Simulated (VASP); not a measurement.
# InAs: the band gap up a ladder of functionals, part 3 of 6

Wanted: bands and gap of InAs from one functional after another. LASPH is on for some levels and off for others; the table marks which. The start is a cell from a database of measured crystal structures.

VASP 6.6.1, plane waves and PAW; the level of theory is named at each step.

Still holding for the runs below: Spin-orbit coupling is off here; with elements this heavy it splits and shifts levels by tenths of an eV or more.

So far. Step 3 (Bands with PBEsol, k 4×4×4): There is no gap at this level: valence and conduction bands touch or overlap by little. Step 4 (Bands with PBE, k 4×4×4): There is no gap at this level: valence and conduction bands touch or overlap by little.

**5. Bands with r2SCAN, k 4×4×4**

This step: r2SCAN; plane waves and PAW (In_d, As) (VASP 6.6.1).

r2SCAN adds the kinetic-energy density, costs more than a GGA and is run with LASPH.

INCAR

```
SYSTEM = InAs
PREC = Accurate
ENCUT = 400
EDIFF = 1E-06
NELM = 100
ISMEAR = 0
SIGMA = 0.02
LREAL = .FALSE.
ALGO = Normal
METAGGA = R2SCAN
LASPH = .TRUE.
NBANDS = 21
LORBIT = 11
LWAVE = .FALSE.
LCHARG = .FALSE.
KPAR = 4
```

POSCAR

```
InAs
1.0
    0.0000000000      3.0290000000      3.0290000000
    3.0290000000      0.0000000000      3.0290000000
    3.0290000000      3.0290000000      0.0000000000
In As
1 1
Direct
    0.0000000000      0.0000000000      0.0000000000
    0.2500000000      0.2500000000      0.2500000000
```

KPOINTS

```
Automatic mesh
0
Gamma
4 4 4
0 0 0
```

KPOINTS_OPT

```
Line mode
16
Line-mode
Reciprocal
  0.00000000   0.00000000   0.00000000 GAMMA
  0.50000000   0.00000000   0.50000000 X

  0.50000000   0.00000000   0.50000000 X
  0.50000000   0.25000000   0.75000000 W

  0.50000000   0.25000000   0.75000000 W
  0.37500000   0.37500000   0.75000000 K

  0.37500000   0.37500000   0.75000000 K
  0.00000000   0.00000000   0.00000000 GAMMA

  0.00000000   0.00000000   0.00000000 GAMMA
  0.50000000   0.50000000   0.50000000 L

  0.50000000   0.50000000   0.50000000 L
  0.62500000   0.25000000   0.62500000 U

  0.62500000   0.25000000   0.62500000 U
  0.50000000   0.25000000   0.75000000 W

  0.50000000   0.25000000   0.75000000 W
  0.50000000   0.50000000   0.50000000 L

  0.50000000   0.50000000   0.50000000 L
  0.37500000   0.37500000   0.75000000 K

  0.62500000   0.25000000   0.62500000 U
  0.50000000   0.00000000   0.50000000 X
```

PAW data sets: In_d and As (PBE family, release 64).

Command:

```console
$ mpirun -np 4 vasp_std
```

What it wrote:

```text
[banner, memory and clock lines left out]
running    4 mpi-ranks, on    1 nodes
[...]
[... a notice as in an earlier step ...]

 LDA part: xc-table for (None), standard interpolation
 POSCAR, INCAR and KPOINTS ok, starting setup
[...]
entering main loop
       N       E                     dE             d eps       ncg     rms          rms(c)
DAV:   1     0.864193096699E+02    0.86419E+02   -0.67841E+03   336   0.808E+02
DAV:   2    -0.307614486076E+02   -0.11718E+03   -0.11009E+03   356   0.238E+02
DAV:   3    -0.410309906896E+02   -0.10270E+02   -0.10150E+02   376   0.688E+01
DAV:   4    -0.413172723532E+02   -0.28628E+00   -0.28586E+00   414   0.115E+01
[...]
DAV:  11    -0.379248979917E+02   -0.31141E-04   -0.18908E-05   425   0.279E-02    0.928E-02
DAV:  12    -0.379248960543E+02    0.19373E-05   -0.34311E-05   386   0.603E-02    0.518E-02
DAV:  13    -0.379248960974E+02   -0.43037E-07   -0.15856E-06   427   0.705E-03
   1 F= -.37924896E+02 E0= -.37924896E+02  d E =-.331260E-14
 Start KPOINTS_OPT (optional k-point list driver)
k-point batch [1-8\160]
       N       E                     dE             ncg
DAV:   1     0.303867136209E+03   -0.57321E+03      341
DAV:   2    -0.724879920290E+03   -0.10287E+04      371
DAV:   3    -0.808110311881E+03   -0.83230E+02      371
DAV:   4    -0.810477567309E+03   -0.23673E+01      414
DAV:   5    -0.810616549873E+03   -0.13898E+00      526
DAV:   6    -0.810618333938E+03   -0.17841E-02      427
DAV:   7    -0.810618417377E+03   -0.83439E-04      532
DAV:   8    -0.810618418053E+03   -0.67610E-06      326
[...]
k-point batch [153-160\160]
       N       E                     dE             ncg
DAV:   1     0.134272207274E+03   -0.43983E+04      341
DAV:   2    -0.828344029608E+03   -0.96262E+03      359
DAV:   3    -0.907216295601E+03   -0.78872E+02      436
DAV:   4    -0.909116250075E+03   -0.19000E+01      427
DAV:   5    -0.909201841480E+03   -0.85591E-01      498
DAV:   6    -0.909203346610E+03   -0.15051E-02      448
DAV:   7    -0.909203400549E+03   -0.53939E-04      517
DAV:   8    -0.909203400965E+03   -0.41597E-06      328
```

Elapsed: 95 s, on 4 MPI ranks of AMD EPYC 7R43, shared host; peak memory 0.53 GiB.

From OUTCAR (step 5):

```text
  Total        0.5786179      0.5786179      0.5786179      0.0000000      0.0000000     -0.0000000
  in kB       16.6791763     16.6791763     16.6791763      0.0000000      0.0000000     -0.0000000
  external PRESSURE =      16.6791763 kB  Pullay stress =       0.0000000 kB

 POSITION                                       TOTAL-FORCE (eV/Angst)
 -----------------------------------------------------------------------------------
      0.00000      0.00000      0.00000         0.000000      0.000000      0.000000
      1.51450      1.51450      1.51450        -0.000000     -0.000000     -0.000000
 -----------------------------------------------------------------------------------
    total drift:                                0.000013      0.000013      0.000013

  FREE ENERGIE OF THE ION-ELECTRON SYSTEM (eV)
  ---------------------------------------------------
  free  energy   TOTEN  =       -37.9248960974 eV

  energy  without entropy=      -37.9248960974  energy(sigma->0) =      -37.92489610

[... 2 parts as in an earlier step ...]

[... 1 further part left out ...]
[key lines of the parts left out:]
E-fermi :   4.3680
```

Electronic bands along the path, in eV, zero at the valence-band top; v1 is the highest filled band, c1 the lowest empty one:

| point | v3 | v2 | v1 | c1 | c2 | c3 | c4 |
| --- | --- | --- | --- | --- | --- | --- | --- |
| Γ | 0.00 | 0.00 | 0.00 | 0.21 | 4.24 | 4.24 | 4.24 |
| 0.47 of the way | -3.45 | -1.34 | -1.34 | 2.66 | 3.08 | 6.45 | 6.45 |
| X | -5.93 | -2.38 | -2.38 | 1.80 | 2.33 | 9.79 | 9.89 |
| 0.47 of the way | -5.87 | -2.69 | -2.65 | 2.64 | 3.10 | 8.03 | 8.30 |
| W | -5.78 | -3.02 | -2.93 | 4.56 | 4.57 | 5.45 | 6.47 |
| 0.47 of the way | -5.78 | -3.24 | -2.46 | 3.30 | 4.64 | 6.40 | 7.12 |
| K | -5.79 | -3.34 | -2.00 | 2.39 | 4.60 | 7.82 | 7.88 |
| 0.47 of the way | -4.31 | -2.24 | -0.68 | 2.78 | 5.00 | 5.28 | 5.44 |
| Γ | 0.00 | 0.00 | 0.00 | 0.21 | 4.24 | 4.24 | 4.24 |
| 0.47 of the way | -3.47 | -0.53 | -0.53 | 1.60 | 4.93 | 4.93 | 5.35 |
| L | -5.87 | -1.01 | -1.01 | 1.29 | 5.01 | 5.01 | 7.25 |
| 0.47 of the way | -5.75 | -2.46 | -1.39 | 2.58 | 4.65 | 5.92 | 7.33 |
| U | -5.79 | -3.34 | -2.00 | 2.39 | 4.60 | 7.82 | 7.88 |
| 0.47 of the way | -5.78 | -3.26 | -2.37 | 3.11 | 4.64 | 6.59 | 7.25 |
| W | -5.78 | -3.02 | -2.93 | 4.56 | 4.57 | 5.45 | 6.47 |
| 0.47 of the way | -5.71 | -2.88 | -1.77 | 3.26 | 4.37 | 6.20 | 7.63 |
| L | -5.87 | -1.01 | -1.01 | 1.29 | 5.01 | 5.01 | 7.25 |
| 0.47 of the way | -5.75 | -2.46 | -1.39 | 2.58 | 4.65 | 5.92 | 7.33 |
| K | -5.79 | -3.34 | -2.00 | 2.39 | 4.60 | 7.82 | 7.88 |
| jump to U | -5.79 | -3.34 | -2.00 | 2.39 | 4.60 | 7.82 | 7.88 |
| 0.47 of the way | -5.89 | -2.84 | -2.27 | 2.10 | 3.06 | 8.73 | 9.03 |
| X | -5.93 | -2.38 | -2.38 | 1.80 | 2.33 | 9.79 | 9.89 |

Of the projections kept (In, As), the largest for each band there; the rest of the weight can lie on other orbitals:

| point | v3 | v2 | v1 | c1 | c2 | c3 | c4 |
| --- | --- | --- | --- | --- | --- | --- | --- |
| Γ | As 0.77 | As 0.77 | As 0.77 | In 0.53 | In 0.83 | In 0.83 | In 0.83 |
| X | In 0.74 | As 0.62 | As 0.62 | In 0.69 | In 0.63 | As 0.83 | In 0.54 |
| W | In 0.75 | As 0.62 | As 0.56 | As 0.70 | As 0.57 | In 0.72 | In 0.72 |
| K | In 0.73 | As 0.58 | As 0.63 | In 0.65 | As 0.57 | In 0.59 | In 0.54 |
| Γ | As 0.77 | As 0.77 | As 0.77 | In 0.53 | In 0.83 | In 0.83 | In 0.83 |
| L | In 0.65 | As 0.68 | As 0.68 | In 0.64 | In 0.72 | In 0.72 | As 0.68 |

The electronic bands as a text plot (rows in eV, shown from -5.9 to 6.2 only):

```
    6.0 |   +        +     ++         +     +    +  ++     +
    5.4 |             +   ++++++           +      ++  ++  +
    4.9 | ++             +   ++ +    +++++++ ++        +++ +++
    4.4 |+           ++++     +++++++       +  ++++++++   +
    3.9 |++         +           +                + ++         +
    3.4 |  +        +  +
    2.9 |   ++++   +      ++++                  +    +         +
    2.4 |    ++ ++++    ++    +             ++++      +   +++++ +
    1.9 | ++   ++++            +           +           + +     ++
    1.4 |                       +   +++++++             +
    0.9 |                        + +
    0.4 |+                        +
   -0.1 |**                   *******
   -0.6 |* *                 *  **   ***
   -1.1 |   *              **  *   *    ****          *****
   -1.6 | *  **          **   * *          ****      * * * **
   -2.1 |  *   ***      *    *      *          **   * *   *  ****
   -2.6 |         *** **    *  *            *    * * *     *   **
   -3.2 |   *        ****  *  *      *       ********       ***
   -3.7 |                **
   -4.2 |    **              *        *
   -4.7 |                              *
   -5.2 |      *           **
   -5.7 |       ***********             *************************
         Γ       X    W  K        Γ      L     U  W     L   K|U X
```

The gap is 0.21 eV, direct at Γ. LDA gave none; this run took 4.3 times the core time.

**6. Bands with TB-mBJ, k 4×4×4**

This step: TB-mBJ; plane waves and PAW (In_d, As) (VASP 6.6.1).

TB-mBJ is a local potential fitted to gaps: it costs far less than a hybrid but gives no energy.

Edit INCAR of step 5 so:

```diff
@@ -4,3 +4,3 @@
 EDIFF = 1E-06
-NELM = 100
+NELM = 150
 ISMEAR = 0
@@ -9,3 +9,3 @@
 ALGO = Normal
-METAGGA = R2SCAN
+METAGGA = MBJ
 LASPH = .TRUE.
```

POSCAR is that of step 5.

KPOINTS is that of step 5.

KPOINTS_OPT is that of step 5.

Command:

```console
$ mpirun -np 4 vasp_std
```

What it wrote:

```text
[... set-up lines as in an earlier step ...]
 entering main loop
       N       E                     dE             d eps       ncg     rms          rms(c)
DAV:   1     0.516966061575E+03    0.51697E+03   -0.64914E+03   341   0.778E+02
DAV:   2     0.405076489191E+03   -0.11189E+03   -0.10516E+03   361   0.228E+02
DAV:   3     0.395750928747E+03   -0.93256E+01   -0.92187E+01   381   0.649E+01
DAV:   4     0.395491571363E+03   -0.25936E+00   -0.25895E+00   414   0.107E+01
[...]
DAV:  54     0.397575841922E+03   -0.67851E-05   -0.42908E-11   198   0.347E-05    0.272E-05
DAV:  55     0.397575835798E+03   -0.61235E-05   -0.71479E-12   198   0.257E-05    0.213E-05
DAV:  56     0.397575836161E+03    0.36214E-06   -0.65770E-12   198   0.299E-05
   1 F= 0.39757584E+03 E0= 0.39757584E+03  d E =-.278661E-13
 Start KPOINTS_OPT (optional k-point list driver)
k-point batch [1-8\160]
       N       E                     dE             ncg
DAV:   1     0.335470028726E+03   -0.54160E+03      346
DAV:   2    -0.659582804498E+03   -0.99505E+03      366
DAV:   3    -0.744791402325E+03   -0.85209E+02      391
DAV:   4    -0.747235229096E+03   -0.24438E+01      435
DAV:   5    -0.747322276585E+03   -0.87047E-01      419
DAV:   6    -0.747324740855E+03   -0.24643E-02      467
DAV:   7    -0.747324836790E+03   -0.95935E-04      460
DAV:   8    -0.747324837460E+03   -0.67037E-06      310
[...]
k-point batch [153-160\160]
       N       E                     dE             ncg
DAV:   1     0.164921528678E+03   -0.43676E+04      341
DAV:   2    -0.760823938851E+03   -0.92575E+03      365
DAV:   3    -0.836671021050E+03   -0.75847E+02      454
DAV:   4    -0.838510086143E+03   -0.18391E+01      427
DAV:   5    -0.838596535232E+03   -0.86449E-01      584
DAV:   6    -0.838597947572E+03   -0.14123E-02      430
DAV:   7    -0.838598012334E+03   -0.64762E-04      592
DAV:   8    -0.838598012719E+03   -0.38538E-06      361
```

The job ended after 62 s (4 MPI ranks; peak memory 0.53 GiB; 4 min of CPU time).

OUTCAR, selected parts (step 6):

```text
  Total      -63.3925261    -63.3925261    -63.3925261     -0.0000000     -0.0000000      0.0000000
  in kB    -1827.3461588  -1827.3461588  -1827.3461588     -0.0000000     -0.0000000      0.0000000
  external PRESSURE =   -1827.3461588 kB  Pullay stress =       0.0000000 kB

 POSITION                                       TOTAL-FORCE (eV/Angst)
 -----------------------------------------------------------------------------------
      0.00000      0.00000      0.00000        -0.000000     -0.000000     -0.000000
      1.51450      1.51450      1.51450         0.000000      0.000000      0.000000
 -----------------------------------------------------------------------------------
    total drift:                                0.000147      0.000147      0.000147

  FREE ENERGIE OF THE ION-ELECTRON SYSTEM (eV)
  ---------------------------------------------------
  free  energy   TOTEN  =       397.5758361606 eV

  energy  without entropy=      397.5758361606  energy(sigma->0) =      397.57583616

[... 2 parts as in an earlier step ...]

[... 1 further part left out ...]
[key lines of the parts left out:]
E-fermi :   4.6296
```

This functional is a potential without an energy, so its energies, forces and stress mean nothing and are not read.

The electronic bands at the labelled points (eV, zero at the valence-band top; v1 is the highest filled band, c1 the lowest empty one):

| point | v3 | v2 | v1 | c1 | c2 | c3 | c4 |
| --- | --- | --- | --- | --- | --- | --- | --- |
| Γ | 0.00 | 0.00 | 0.00 | 0.73 | 4.35 | 4.35 | 4.35 |
| 0.47 of the way | -3.09 | -1.20 | -1.20 | 2.94 | 3.35 | 6.41 | 6.41 |
| X | -5.44 | -2.15 | -2.15 | 2.22 | 2.63 | 9.87 | 9.89 |
| 0.47 of the way | -5.38 | -2.42 | -2.38 | 2.98 | 3.33 | 8.03 | 8.32 |
| W | -5.30 | -2.71 | -2.61 | 4.63 | 4.75 | 5.62 | 6.60 |
| 0.47 of the way | -5.30 | -2.90 | -2.20 | 3.55 | 4.77 | 6.49 | 7.21 |
| K | -5.31 | -2.99 | -1.80 | 2.73 | 4.74 | 7.79 | 7.93 |
| 0.47 of the way | -3.91 | -1.98 | -0.61 | 3.02 | 5.15 | 5.33 | 5.61 |
| Γ | 0.00 | 0.00 | 0.00 | 0.73 | 4.35 | 4.35 | 4.35 |
| 0.47 of the way | -3.11 | -0.47 | -0.47 | 1.96 | 4.99 | 4.99 | 5.50 |
| L | -5.36 | -0.91 | -0.91 | 1.68 | 5.08 | 5.08 | 7.68 |
| 0.47 of the way | -5.26 | -2.19 | -1.25 | 2.84 | 4.82 | 5.92 | 7.46 |
| U | -5.31 | -2.99 | -1.80 | 2.73 | 4.74 | 7.79 | 7.93 |
| 0.47 of the way | -5.30 | -2.92 | -2.13 | 3.37 | 4.77 | 6.67 | 7.33 |
| W | -5.30 | -2.71 | -2.61 | 4.63 | 4.75 | 5.62 | 6.60 |
| 0.47 of the way | -5.22 | -2.57 | -1.58 | 3.46 | 4.58 | 6.23 | 7.66 |
| L | -5.36 | -0.91 | -0.91 | 1.68 | 5.08 | 5.08 | 7.68 |
| 0.47 of the way | -5.26 | -2.19 | -1.25 | 2.84 | 4.82 | 5.92 | 7.46 |
| K | -5.31 | -2.99 | -1.80 | 2.73 | 4.74 | 7.79 | 7.93 |
| jump to U | -5.31 | -2.99 | -1.80 | 2.73 | 4.74 | 7.79 | 7.93 |
| 0.47 of the way | -5.40 | -2.55 | -2.05 | 2.47 | 3.30 | 8.77 | 8.92 |
| X | -5.44 | -2.15 | -2.15 | 2.22 | 2.63 | 9.87 | 9.89 |

Of the projections kept (In, As), the largest for each band there; the rest of the weight can lie on other orbitals:

| point | v3 | v2 | v1 | c1 | c2 | c3 | c4 |
| --- | --- | --- | --- | --- | --- | --- | --- |
| Γ | As 0.77 | As 0.77 | As 0.77 | In 0.53 | In 0.83 | In 0.83 | In 0.83 |
| X | In 0.71 | As 0.63 | As 0.63 | In 0.69 | In 0.62 | As 0.82 | In 0.57 |
| W | In 0.72 | As 0.63 | As 0.58 | As 0.57 | As 0.67 | In 0.71 | In 0.71 |
| K | In 0.71 | As 0.60 | As 0.64 | In 0.65 | As 0.57 | In 0.54 | In 0.56 |
| Γ | As 0.77 | As 0.77 | As 0.77 | In 0.53 | In 0.83 | In 0.83 | In 0.83 |
| L | In 0.62 | As 0.69 | As 0.69 | In 0.63 | In 0.72 | In 0.72 | As 0.69 |

The electronic bands as a text plot (rows in eV, shown from -5.4 to 6.7 only):

```
    6.5 |             ++   +                 +    +
    6.0 |   +        ++    ++         +     +    +  ++     +
    5.5 |                +++++++           +      ++  ++ ++ +
    5.0 | ++          +++    ++++    +++++++++++++++   +++++ +
    4.4 |+           ++       +++++++             +++++
    3.9 | ++        +                            +  +         +
    3.4 |   +++     +  +                        +    +
    2.9 |   ++ ++ ++    ++++++              ++++      +    +++ +
    2.4 |  +  +++++           ++           +              +   +++
    1.9 | +                     +   +++++++            +++
    1.4 |                          +
    0.9 |+                       ++
    0.4 |
   -0.1 |**                   *******
   -0.6 |  *                 *  *  * ****
   -1.1 | * *              ** **         ****         ******
   -1.6 |  * **         ***     *   *      * ***     **   * **
   -2.1 |      *****   *     *              *   *  ***        ***
   -2.7 |   *       ****   **  *     *       *   ****      ** **
   -3.2 |               ***   *               ***            *
   -3.7 |    *               *        *
   -4.2 |     *                        *
   -4.7 |      *           **
   -5.2 |       ***********             *************************
         Γ       X    W  K        Γ      L     U  W     L   K|U X
```

The gap is 0.73 eV, direct at Γ. LDA gave none; this run took 2.8 times the core time.

[end of part 3 of 6]

[Lines on the potential files, build, host, timing and source positions are cut from VASP's logs without a mark.]

[Logs are printed without paths, hosts, clocks, repeated set-up lines and the standing remarks that a program may print on its own settings, such as how far it seeks lower states.]

[Hosts, paths, dates, database ids (printed as entryN), source tags and the programs' standing remarks are cut or masked in the printed files.]

[A measured line is paired with the nearest computed mode of its activity, which favours agreement.]

[In band tables of VASP the shares of atoms and orbitals are scaled to a sum of 1 inside the atoms' spheres.]
